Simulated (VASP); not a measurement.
# MnSe (F-43m) in VASP: single point with PBEsol

Aim: the single point of MnSe with PBEsol.

All numbers are computed with VASP 6.6.1; they aren't measurements. Logs are shortened: lines on timing, memory, paths and dates and some standing lists are left out, and cuts for length are marked.

### Step 1. The cell of the first run

The structure is cubic, space group F-43m (No. 216). The conventional cell has a = 5.820 Å, b = 5.820 Å, c = 5.820 Å, α = 90.00°, β = 90.00°, γ = 90.00°. Mn (site symmetry -43m) has 4 Se at 2.52 Å within 3.3 Å. Within 3.3 Å of Se (site symmetry -43m) lie 4 Mn at 2.52 Å.

### Step 2. Single point, PBEsol, collinear spin, ferromagnetic start

File INCAR:

```
ALGO = Normal
EDIFF = 1E-7
ENCUT = 520
GGA = PS
ISIF = 2
ISMEAR = 0
ISPIN = 2
LASPH = True
LCHARG = True
LELF = True
LMAXMIX = 4
LORBIT = 11
LREAL = False
LVHAR = True
LWAVE = False
MAGMOM = 5 0
NBANDS = 20
NELM = 150
PREC = Accurate
SIGMA = 0.05
```

File KPOINTS:

```
k-points
0
Gamma
  6 6 6
```

File POSCAR:

```
MnSe
1.0
    0.0000000000      2.9099991700      2.9099991700
    2.9099991700      0.0000000000      2.9099991700
    2.9099991700      2.9099991700      0.0000000000
Mn Se
1 1
Direct
    0.0000000000      0.0000000000      0.0000000000
    0.7500000000      0.7500000000      0.7500000000
```

Potentials or basis: VASP PAW PBE potentials, release 64 (Mn_pv, Se).

Command:

```console
$ cat potpaw_PBE.64/Mn_pv/POTCAR potpaw_PBE.64/Se/POTCAR > POTCAR
$ mpirun -np 1 vasp_std > vasp.out
```

OUTCAR:

```text
EDIFF = 1E-7
   ENCUT = 520
   GGA = PS
   ISIF = 2
   ISMEAR = 0
   ISPIN = 2
   LASPH = True
   LORBIT = 11
   LREAL = False
   NELM = 150
   PREC = Accurate

 ion  position               nearest neighbor table
   1  0.000  0.000  0.000-   2 2.52   2 2.52   2 2.52   2 2.52
   2  0.750  0.750  0.750-   1 2.52   1 2.52   1 2.52   1 2.52

  LATTYP: Found a face centered cubic cell.
 ALAT       =     5.8199983400

  Lattice vectors:

 A1 = (   0.0000000000,   2.9099991700,   2.9099991700)
 A2 = (   2.9099991700,   0.0000000000,   2.9099991700)
 A3 = (   2.9099991700,   2.9099991700,   0.0000000000)

Analysis of symmetry for initial positions (statically):
=====================================================================
 Subroutine PRICEL returns:
 Original cell was already a primitive cell.

 Routine SETGRP: Setting up the symmetry group for a
 face centered cubic supercell.

 Subroutine GETGRP returns: Found 24 space group operations
 (whereof 24 operations were pure point group operations)
 out of a pool of 48 trial point group operations.

The static configuration has the point symmetry T_d .

Analysis of symmetry for dynamics (positions and initial velocities):
=====================================================================
 Subroutine PRICEL returns:
 Original cell was already a primitive cell.

 Routine SETGRP: Setting up the symmetry group for a
 face centered cubic supercell.

 Subroutine GETGRP returns: Found 24 space group operations
 (whereof 24 operations were pure point group operations)
 out of a pool of 48 trial point group operations.

The dynamic configuration has the point symmetry T_d .

Analysis of structural, dynamic, and magnetic symmetry:
=====================================================================
 Subroutine PRICEL returns:
 Original cell was already a primitive cell.

 Routine SETGRP: Setting up the symmetry group for a
 face centered cubic supercell.

 Subroutine GETGRP returns: Found 24 space group operations
 (whereof 24 operations were pure point group operations)
 out of a pool of 48 trial point group operations.

The overall configuration has the point symmetry T_d .

 Subroutine INISYM returns: Found 24 space group operations
 (whereof 24 operations are pure point group operations),
 and found     1 'primitive' translations

----------------------------------------------------------------------------------------

                                     Primitive cell

  volume of cell :      49.2843

  direct lattice vectors                    reciprocal lattice vectors
     0.000000000  2.909999170  2.909999170    -0.171821355  0.171821355  0.171821355
     2.909999170  0.000000000  2.909999170     0.171821355 -0.171821355  0.171821355
     2.909999170  2.909999170  0.000000000     0.171821355  0.171821355 -0.171821355

  length of vectors
     4.115360293  4.115360293  4.115360293     0.297603316  0.297603316  0.297603316

  position of ions in fractional coordinates (direct lattice)
     0.000000000  0.000000000  0.000000000
     0.750000000  0.750000000  0.750000000

  ion indices of the primitive-cell ions
   primitive index   ion index
                 1           1
                 2           2

----------------------------------------------------------------------------------------

 KPOINTS: k-points

Automatic generation of k-mesh.
 Grid dimensions read from file:
 generate k-points for:    6    6    6

 Generating k-lattice:

  Cartesian coordinates                     Fractional coordinates (reciprocal lattice)
    -0.028636892  0.028636892  0.028636892     0.166666667  0.000000000  0.000000000
     0.028636892 -0.028636892  0.028636892     0.000000000  0.166666667  0.000000000
     0.028636892  0.028636892 -0.028636892     0.000000000  0.000000000  0.166666667

  Length of vectors
     0.049600553  0.049600553  0.049600553

  Shift w.r.t. Gamma in fractional coordinates (k-lattice)
     0.000000000  0.000000000  0.000000000

 Subroutine IBZKPT returns following result:
 ===========================================

 Found     16 irreducible k-points:

 Following reciprocal coordinates:
            Coordinates               Weight
  0.000000  0.000000  0.000000      1.000000
  0.166667  0.000000  0.000000      8.000000
  0.333333  0.000000  0.000000      8.000000
  0.500000  0.000000  0.000000      4.000000
  0.166667  0.166667  0.000000      6.000000
  0.333333  0.166667  0.000000     24.000000
[... 8 lines left out ...]
 -0.333333  0.333333  0.166667     24.000000
 -0.333333  0.500000  0.166667     12.000000
   k-points           NKPTS =     16   k-points in BZ     NKDIM =     16   number of bands    NBANDS=     20
   number of dos      NEDOS =    301   number of ions     NIONS =      2
   total plane-waves  NPLWV =  32768
   dimension x,y,z NGX =    32 NGY =   32 NGZ =   32
   dimension x,y,z NGXF=    64 NGYF=   64 NGZF=   64
   ions per type =               1   1
   NGX,Y,Z   is equivalent  to a cutoff of  12.93, 12.93, 12.93 a.u.
   NGXF,Y,Z  is equivalent  to a cutoff of  25.85, 25.85, 25.85 a.u.
 SYSTEM =  unknown system
   PREC   = accura    normal or accurate (medium, high low for compatibility)
   ISTART =      0    job   : 0-new  1-cont  2-samecut
   ICHARG =      2    charge: 1-file 2-atom 10-const
   ISPIN  =      2    spin polarized calculation?
   LNONCOLLINEAR =      F non collinear calculations
   LSORBIT =      F    spin-orbit coupling
   LASPH  =      T    aspherical Exc in radial PAW
   ENCUT  =  520.0 eV  38.22 Ry    6.18 a.u.   7.65  7.65  7.65*2*pi/ulx,y,z
   NELM   =    150;   NELMIN=  2; NELMDL= -5     # of ELM steps
   EDIFF  = 0.1E-06   stopping-criterion for ELM
   LREAL  =      F    real-space projection
   EDIFFG = 0.1E-05   stopping-criterion for IOM
   NSW    =      0    number of steps for IOM
   IBRION =     -1    ionic relax: 0-MD 1-quasi-New 2-CG
   NFREE  =      0    steps in history (QN), initial steepest desc. (CG)
   ISIF   =      2    stress and relaxation
   ISYM   =      2    0-nonsym 1-usesym 2-fastsym
   POTIM  = 0.5000    time-step for ionic-motion
   TEBEG  =    0.0;   TEEND  =   0.0 temperature during run
   PSTRESS=    0.0 pullay stress
   NELECT =      19.0000    total number of electrons
   NUPDOWN=      -1.0000    fix difference up-down
   EMIN   =  10.00;   EMAX   =-10.00  energy-range for DOS
   EFERMI =   0.00;   METHOD = LEGACY
   ISMEAR =     0;   SIGMA  =   0.05  broadening in eV -4-tet -1-fermi 0-gaus
   EFERMI_NEDOS =   21; number of points for ismear=-14 and -15
   IALGO  =     38    algorithm
   IMIX   =      4    mixing-type and parameters
     AMIX     =   0.40;   BMIX     =  1.00
     AMIX_MAG =   1.60;   BMIX_MAG =  1.00
  volume/ion in A,a.u.               =      24.64       166.29
  Fermi-wavevector in a.u.,A,eV,Ry     =   1.191488  2.251587 19.315439  1.419645
  Thomas-Fermi vector in A             =   2.327549
   LORBIT       =     11    0 simple, 1 ext, 2 COOP (PROOUT), +10 PAW based schemes
   GGA     = PS    functional components
   LHFCALC =     F    Hartree Fock is set to
   AEXX    =    0.0000 exact exchange contribution
   IVDW    =     0    specifies the selected vdW correction
   LEPSILON=     F    determine dielectric tensor
   LRPA    =     F    only Hartree local field effects (RPA)
 spin polarized calculation
 Gauss-broadening in eV      SIGMA  =   0.05
  energy-cutoff  :      520.00
  volume of cell :       49.28
 maximum number of plane-waves:      1363
 NGX is ok and might be reduce to    32
   NGX = 15   NGY = 15   NGZ = 15

 number of electron      19.0000013 magnetization       4.8306112

 Free energy of the ion-electron system (eV)
  ---------------------------------------------------
  ext. energy  EPLUGINS =         0.00000000
  ---------------------------------------------------
  free energy    TOTEN  =       -13.87837923 eV

  energy without entropy =      -13.87688341  energy(sigma->0) =      -13.87763132

 E-fermi :   3.6829     XC(G=0):  -9.3275

 val. band max:        3.6254980647   @ k =  -0.3333   0.5000   0.1667
 cond. band min:       3.7181317772   @ k =   0.5000   0.3333   0.0000
 fundamental gap:      0.0926337125
 Fermi energy:         3.6829205920

 spin component 1

 k-point     1 :       0.0000    0.0000    0.0000
  band No.  band energies     occupation
      1     -46.9634      1.00000
      2     -46.9634      1.00000
      3     -46.9634      1.00000
      4     -10.2937      1.00000
      5      -0.9697      1.00000
      6      -0.9697      1.00000
[... 12 lines left out ...]
     19      14.2718      0.00000
     20      15.1094      0.00000
[... 323 lines left out ...]
 k-point    16 :      -0.3333    0.5000    0.1667
  band No.  band energies     occupation
      1     -46.9652      1.00000
      2     -46.9644      1.00000
      3     -46.9642      1.00000
      4      -9.4743      1.00000
      5      -1.6851      1.00000
      6      -0.8408      1.00000
[... 12 lines left out ...]
     19      16.5522      0.00000
     20      16.7793      0.00000
 Fermi energy:         3.6829205920

 spin component 2

 k-point     1 :       0.0000    0.0000    0.0000
  band No.  band energies     occupation
      1     -42.5029      1.00000
      2     -42.5029      1.00000
      3     -42.5029      1.00000
      4     -10.0423      1.00000
      5       0.7092      1.00000
      6       0.7092      1.00000
[... 12 lines left out ...]
     19      15.1902      0.00000
     20      15.9267      0.00000
[... 323 lines left out ...]
 k-point    16 :      -0.3333    0.5000    0.1667
  band No.  band energies     occupation
      1     -42.5056      1.00000
      2     -42.5044      1.00000
      3     -42.5040      1.00000
      4      -9.2835      1.00000
      5      -0.8600      1.00000
      6       0.0248      1.00000
[... 12 lines left out ...]
     19      17.1087      0.00000
     20      17.4426      0.00000

------------------------ aborting loop because EDIFF is reached ----------------------------------------

  FORCE on cell =-STRESS in cart. coord.  units (eV):
  Direction    XX          YY          ZZ          XY          YZ          ZX
  --------------------------------------------------------------------------------------
  -------------------------------------------------------------------------------------
  Total       -0.1585259     -0.1585259     -0.1585259      0.0000000      0.0000000     -0.0000000
  in kB       -5.1534987     -5.1534987     -5.1534987      0.0000000      0.0000000     -0.0000000
  external PRESSURE =      -5.1534987 kB  Pullay stress =       0.0000000 kB

 VOLUME and BASIS-vectors are now :
 -----------------------------------------------------------------------------
  energy-cutoff  :      520.00
  volume of cell :       49.28
      direct lattice vectors                 reciprocal lattice vectors
     0.000000000  2.909999170  2.909999170    -0.171821355  0.171821355  0.171821355
     2.909999170  0.000000000  2.909999170     0.171821355 -0.171821355  0.171821355
     2.909999170  2.909999170  0.000000000     0.171821355  0.171821355 -0.171821355

 POSITION                                       TOTAL-FORCE (eV/Angst)
 -----------------------------------------------------------------------------------
      0.00000      0.00000      0.00000         0.000000     -0.000000     -0.000000
      4.36500      4.36500      4.36500        -0.000000      0.000000      0.000000
 -----------------------------------------------------------------------------------
    total drift:                                0.000000      0.000000     -0.000000

  FREE ENERGIE OF THE ION-ELECTRON SYSTEM (eV)
  ---------------------------------------------------
  free  energy   TOTEN  =       -13.8783792303 eV

  energy  without entropy=      -13.8768834111  energy(sigma->0) =      -13.87763132

 total charge

# of ion       s       p       d       tot
------------------------------------------
    1        0.270   6.208   4.910  11.387
    2        1.435   2.438   0.032   3.905
--------------------------------------------------
tot          1.705   8.646   4.942  15.293

 magnetization (x)

# of ion       s       p       d       tot
------------------------------------------
    1        0.053   0.065   4.151   4.269
    2        0.010   0.044   0.021   0.074
--------------------------------------------------
tot          0.063   0.109   4.171   4.343
```

Run time: 16 s. Hardware: 1 thread of Intel Xeon 6975P-C (Granite Rapids), shared host; peak memory 0.2 GiB.

What came out:

```yaml
Free_energy: -13.8784 eV
Pressure: -0.5 GPa
Net_moment: 4.83 μB per cell
Site_moments: Mn +4.27; Se +0.07 μB
Valence_electrons_inside_the_program's_atomic_spheres: Mn 11.39; Se 3.90
```

Caveat: the PAW data sets were made with another functional, which shifts forces and pressure a little; a cell with one magnetic atom can't hold antiferromagnetic order, which such compounds often take; semilocal functionals often make such compounds metallic where correlation or magnetic order opens a gap, which also shifts bond lengths.
